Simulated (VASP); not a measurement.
# I in VASP: single point with PBE

Aim: the single point of I with PBE.

Program: VASP 6.6.1. These are calculated values, not measurements. Logs are shortened: lines on timing, memory, paths and dates and some standing lists are left out, and cuts for length are marked.

## Step 1: The cell of the first run

The cell holds a sheet with vacuum, 1 atom: a = 3.114 Å, b = 3.114 Å, c = 14.000 Å, α = 90.00°, β = 90.00°, γ = 90.00°.

The cell was built by a generator and needn't be a form met in nature.

## Step 2: Single point, PBE (species swapped into a sheet of the Se type)

Contents of INCAR:

```
  PREC = Accurate
  ENCUT = 520
  EDIFF = 1E-6
  ISMEAR = 0
  SIGMA = 0.1
  LREAL = False
  LASPH = True
  NELM = 100
  ALGO = Normal
  ISIF = 2
  LWAVE = False
  LCHARG = False
  LDIPOL = True
  IDIPOL = 3
  DIPOL = 0.5 0.5 0.500
  GGA = PE
  NBANDS = 10
```

Contents of KPOINTS:

```
Automatic mesh
0
Gamma
  6 6 1
```

Contents of POSCAR:

```
I
1.0
    3.1144826500      0.0000000000      0.0000000000
    0.0000000000      3.1144826500      0.0000000000
    0.0000000000      0.0000000000     14.0000000000
I
1
Direct
    0.5000000000      0.5000000000      0.5000000000
```

Potentials or basis: VASP PAW PBE potentials, release 64 (I).

Launch:

```sh
> cat potpaw_PBE.64/I/POTCAR > POTCAR
> mpirun -np 1 vasp_std > vasp.out
```

OUTCAR:

```text
PREC = Accurate
   ENCUT = 520
   EDIFF = 1E-6
   ISMEAR = 0
   LREAL = False
   LASPH = True
   NELM = 100
   ISIF = 2
   GGA = PE

 ion  position               nearest neighbor table
   1  0.500  0.500  0.500-

  LATTYP: Found a simple tetragonal cell.
 ALAT       =     3.1144826500
 C/A-ratio  =     4.4951285890

  Lattice vectors:

 A1 = (   3.1144826500,   0.0000000000,   0.0000000000)
 A2 = (   0.0000000000,   3.1144826500,   0.0000000000)
 A3 = (   0.0000000000,   0.0000000000,  14.0000000000)

Analysis of symmetry for initial positions (statically):
=====================================================================
 Subroutine PRICEL returns:
 Original cell was already a primitive cell.

 Routine SETGRP: Setting up the symmetry group for a
 simple tetragonal supercell.

 Subroutine GETGRP returns: Found 16 space group operations
 (whereof 16 operations were pure point group operations)
 out of a pool of 16 trial point group operations.

The static configuration has the point symmetry D_4h.

Analysis of symmetry for dynamics (positions and initial velocities):
=====================================================================
 Subroutine PRICEL returns:
 Original cell was already a primitive cell.

 Routine SETGRP: Setting up the symmetry group for a
 simple tetragonal supercell.

 Subroutine GETGRP returns: Found 16 space group operations
 (whereof 16 operations were pure point group operations)
 out of a pool of 16 trial point group operations.

The dynamic configuration has the point symmetry D_4h.

 Subroutine INISYM returns: Found 16 space group operations
 (whereof 16 operations are pure point group operations),
 and found     1 'primitive' translations

----------------------------------------------------------------------------------------

                                     Primitive cell

  volume of cell :     135.8000

  direct lattice vectors                    reciprocal lattice vectors
     3.114482650  0.000000000  0.000000000     0.321080614  0.000000000  0.000000000
     0.000000000  3.114482650  0.000000000     0.000000000  0.321080614  0.000000000
     0.000000000  0.000000000 14.000000000     0.000000000  0.000000000  0.071428571

  length of vectors
     3.114482650  3.114482650 14.000000000     0.321080614  0.321080614  0.071428571

  position of ions in fractional coordinates (direct lattice)
     0.500000000  0.500000000  0.500000000

  ion indices of the primitive-cell ions
   primitive index   ion index
                 1           1

----------------------------------------------------------------------------------------

 KPOINTS: Automatic mesh

Automatic generation of k-mesh.
 Grid dimensions read from file:
 generate k-points for:    6    6    1

 Generating k-lattice:

  Cartesian coordinates                     Fractional coordinates (reciprocal lattice)
     0.053513436  0.000000000  0.000000000     0.166666667  0.000000000  0.000000000
     0.000000000  0.053513436  0.000000000     0.000000000  0.166666667  0.000000000
     0.000000000  0.000000000  0.071428571     0.000000000  0.000000000  1.000000000

  Length of vectors
     0.053513436  0.053513436  0.071428571

  Shift w.r.t. Gamma in fractional coordinates (k-lattice)
     0.000000000  0.000000000  0.000000000

 Subroutine IBZKPT returns following result:
 ===========================================

 Found     10 irreducible k-points:

 Following reciprocal coordinates:
            Coordinates               Weight
  0.000000  0.000000  0.000000      1.000000
  0.166667  0.000000  0.000000      4.000000
  0.333333  0.000000  0.000000      4.000000
  0.500000  0.000000  0.000000      2.000000
  0.166667  0.166667  0.000000      4.000000
  0.333333  0.166667  0.000000      8.000000
  0.500000  0.166667  0.000000      4.000000
  0.333333  0.333333  0.000000      4.000000
  0.500000  0.333333  0.000000      4.000000
  0.500000  0.500000  0.000000      1.000000
   k-points           NKPTS =     10   k-points in BZ     NKDIM =     10   number of bands    NBANDS=     10
   number of dos      NEDOS =    301   number of ions     NIONS =      1
   total plane-waves  NPLWV =  62208
   dimension x,y,z NGX =    24 NGY =   24 NGZ =  108
   dimension x,y,z NGXF=    48 NGYF=   48 NGZF=  216
   ions per type =               1
   NGX,Y,Z   is equivalent  to a cutoff of  12.81, 12.81, 12.82 a.u.
   NGXF,Y,Z  is equivalent  to a cutoff of  25.62, 25.62, 25.65 a.u.
 SYSTEM =  unknown system
   PREC   = accura    normal or accurate (medium, high low for compatibility)
   ISTART =      0    job   : 0-new  1-cont  2-samecut
   ICHARG =      2    charge: 1-file 2-atom 10-const
   ISPIN  =      1    spin polarized calculation?
   LNONCOLLINEAR =      F non collinear calculations
   LSORBIT =      F    spin-orbit coupling
   LASPH  =      T    aspherical Exc in radial PAW
   ENCUT  =  520.0 eV  38.22 Ry    6.18 a.u.   5.79  5.79 26.03*2*pi/ulx,y,z
   NELM   =    100;   NELMIN=  2; NELMDL= -5     # of ELM steps
   EDIFF  = 0.1E-05   stopping-criterion for ELM
   LREAL  =      F    real-space projection
   EDIFFG = 0.1E-04   stopping-criterion for IOM
   NSW    =      0    number of steps for IOM
   IBRION =     -1    ionic relax: 0-MD 1-quasi-New 2-CG
   NFREE  =      0    steps in history (QN), initial steepest desc. (CG)
   ISIF   =      2    stress and relaxation
   ISYM   =      2    0-nonsym 1-usesym 2-fastsym
   POTIM  = 0.5000    time-step for ionic-motion
   TEBEG  =    0.0;   TEEND  =   0.0 temperature during run
   PSTRESS=    0.0 pullay stress
   NELECT =       7.0000    total number of electrons
   NUPDOWN=      -1.0000    fix difference up-down
   EMIN   =  10.00;   EMAX   =-10.00  energy-range for DOS
   EFERMI =   0.00;   METHOD = LEGACY
   ISMEAR =     0;   SIGMA  =   0.10  broadening in eV -4-tet -1-fermi 0-gaus
   EFERMI_NEDOS =   21; number of points for ismear=-14 and -15
   IALGO  =     38    algorithm
   IMIX   =      4    mixing-type and parameters
     AMIX     =   0.40;   BMIX     =  1.00
     AMIX_MAG =   1.60;   BMIX_MAG =  1.00
  volume/ion in A,a.u.               =     135.80       916.42
  Fermi-wavevector in a.u.,A,eV,Ry     =   0.609267  1.151347  5.050566  0.371206
  Thomas-Fermi vector in A             =   1.664400
   LORBIT       =      0    0 simple, 1 ext, 2 COOP (PROOUT), +10 PAW based schemes
   GGA     = PE    functional components
   LHFCALC =     F    Hartree Fock is set to
   AEXX    =    0.0000 exact exchange contribution
   IVDW    =     0    specifies the selected vdW correction
   LEPSILON=     F    determine dielectric tensor
   LRPA    =     F    only Hartree local field effects (RPA)
 non-spin polarized calculation
 Gauss-broadening in eV      SIGMA  =   0.10
  energy-cutoff  :      520.00
  volume of cell :      135.80
 maximum number of plane-waves:      3680
 NGX is ok and might be reduce to    24
   NGX = 11   NGY = 11   NGZ = 53

 number of electron       6.9999999 magnetization

 dipolmoment           0.000000      0.000000      0.000000 electrons x Angstroem

 Free energy of the ion-electron system (eV)
  ---------------------------------------------------
  ext. energy  EPLUGINS =         0.00000000
  ---------------------------------------------------
  free energy    TOTEN  =        -1.28957524 eV

  energy without entropy =       -1.27957744  energy(sigma->0) =       -1.28457634

 E-fermi :  -2.8720     XC(G=0):  -2.9440

 val. band max:       -2.9197566371   @ k =   0.3333   0.1667   0.0000
 cond. band min:      -2.4934825044   @ k =   0.5000   0.1667   0.0000
 fundamental gap:      0.4262741326
 Fermi energy:        -2.8720338264

 k-point     1 :       0.0000    0.0000    0.0000
  band No.  band energies     occupation
      1     -16.8525      2.00000
      2      -6.1158      2.00000
      3      -1.4878      0.00000
      4      -1.4878      0.00000
      5       1.4270      0.00000
      6       2.6847      0.00000
      7       3.2703      0.00000
      8       4.5447      0.00000
      9       5.5030      0.00000
     10       5.7961      0.00000

 k-point     2 :       0.1667    0.0000    0.0000
  band No.  band energies     occupation
      1     -16.5378      2.00000
      2      -5.8023      2.00000
      3      -3.8919      2.00000
      4      -1.2246      0.00000
      5       1.8537      0.00000
      6       3.0568      0.00000
      7       3.6972      0.00000
      8       5.2937      0.00000
      9       5.9320      0.00000
     10       6.6985      0.00000

 k-point     3 :       0.3333    0.0000    0.0000
  band No.  band energies     occupation
      1     -15.7494      2.00000
      2      -6.9982      2.00000
      3      -5.0318      2.00000
      4      -0.6212      0.00000
      5       3.1074      0.00000
      6       3.2623      0.00000
      7       4.9114      0.00000
      8       4.9699      0.00000
      9       6.2478      0.00000
     10       7.7331      0.00000

 k-point     4 :       0.5000    0.0000    0.0000
  band No.  band energies     occupation
      1     -15.2143      2.00000
      2      -8.3706      2.00000
      3      -4.5235      2.00000
      4      -0.2654      0.00000
      5       2.2783      0.00000
      6       4.8726      0.00000
      7       5.5399      0.00000
      8       6.3793      0.00000
      9       6.9632      0.00000
     10       7.1998      0.00000
[... 40 lines left out ...]
 k-point     8 :       0.3333    0.3333    0.0000
  band No.  band energies     occupation
      1     -14.6329      2.00000
      2      -6.0850      2.00000
      3      -5.9250      2.00000
      4      -3.9983      2.00000
      5       3.3829      0.00000
      6       4.2992      0.00000
      7       4.8822      0.00000
      8       5.5974      0.00000
      9       6.6662      0.00000
     10       6.6784      0.00000

 k-point     9 :       0.5000    0.3333    0.0000
  band No.  band energies     occupation
      1     -14.0857      2.00000
      2      -7.3871      2.00000
      3      -5.5608      2.00000
      4      -3.5293      2.00000
      5       2.2232      0.00000
      6       3.7483      0.00000
      7       5.9296      0.00000
      8       6.5061      0.00000
      9       7.3775      0.00000
     10       8.3909      0.00000

 k-point    10 :       0.5000    0.5000    0.0000
  band No.  band energies     occupation
      1     -13.5276      2.00000
      2      -6.9500      2.00000
      3      -6.9500      2.00000
      4      -3.0895      1.99790
      5       1.0099      0.00000
      6       4.8326      0.00000
      7       4.8326      0.00000
      8       7.3031      0.00000
      9       8.1299      0.00000
     10       9.0664      0.00000

------------------------ aborting loop because EDIFF is reached ----------------------------------------

 vacuum level on the upper side and lower side of the slab       (xc-potential included)        -0.008        -0.008

  FORCE on cell =-STRESS in cart. coord.  units (eV):
  Direction    XX          YY          ZZ          XY          YZ          ZX
  --------------------------------------------------------------------------------------
  -------------------------------------------------------------------------------------
  Total        1.3444429      1.3444429     -0.0005804      0.0000000      0.0000000      0.0000000
  in kB       15.8618227     15.8618227     -0.0068476      0.0000000      0.0000000      0.0000000
  external PRESSURE =      10.5722660 kB  Pullay stress =       0.0000000 kB

 VOLUME and BASIS-vectors are now :
 -----------------------------------------------------------------------------
  energy-cutoff  :      520.00
  volume of cell :      135.80
      direct lattice vectors                 reciprocal lattice vectors
     3.114482650  0.000000000  0.000000000     0.321080614  0.000000000  0.000000000
     0.000000000  3.114482650  0.000000000     0.000000000  0.321080614  0.000000000
     0.000000000  0.000000000 14.000000000     0.000000000  0.000000000  0.071428571

 POSITION                                       TOTAL-FORCE (eV/Angst)
 -----------------------------------------------------------------------------------
      1.55724      1.55724      7.00000         0.000000      0.000000      0.000000
 -----------------------------------------------------------------------------------
    total drift:                               -0.000000      0.000000     -0.000000

  FREE ENERGIE OF THE ION-ELECTRON SYSTEM (eV)
  ---------------------------------------------------
  free  energy   TOTEN  =        -1.2895752400 eV

  energy  without entropy=       -1.2795774392  energy(sigma->0) =       -1.28457634

 vacuum level on the upper side and lower side of the slab         2.657         2.657
```

Run time: 7.1 s. Hardware: 1 thread of AMD EPYC 9R45 (Zen 5), shared host; peak memory 0.19 GiB.

Results:

* Free energy: -1.2896 eV
* Band gap on the k mesh: none (metal or under the smearing width)

Caveat: an odd number of electrons without spin polarisation forces a metal; a magnetic or distorted state may lie lower.
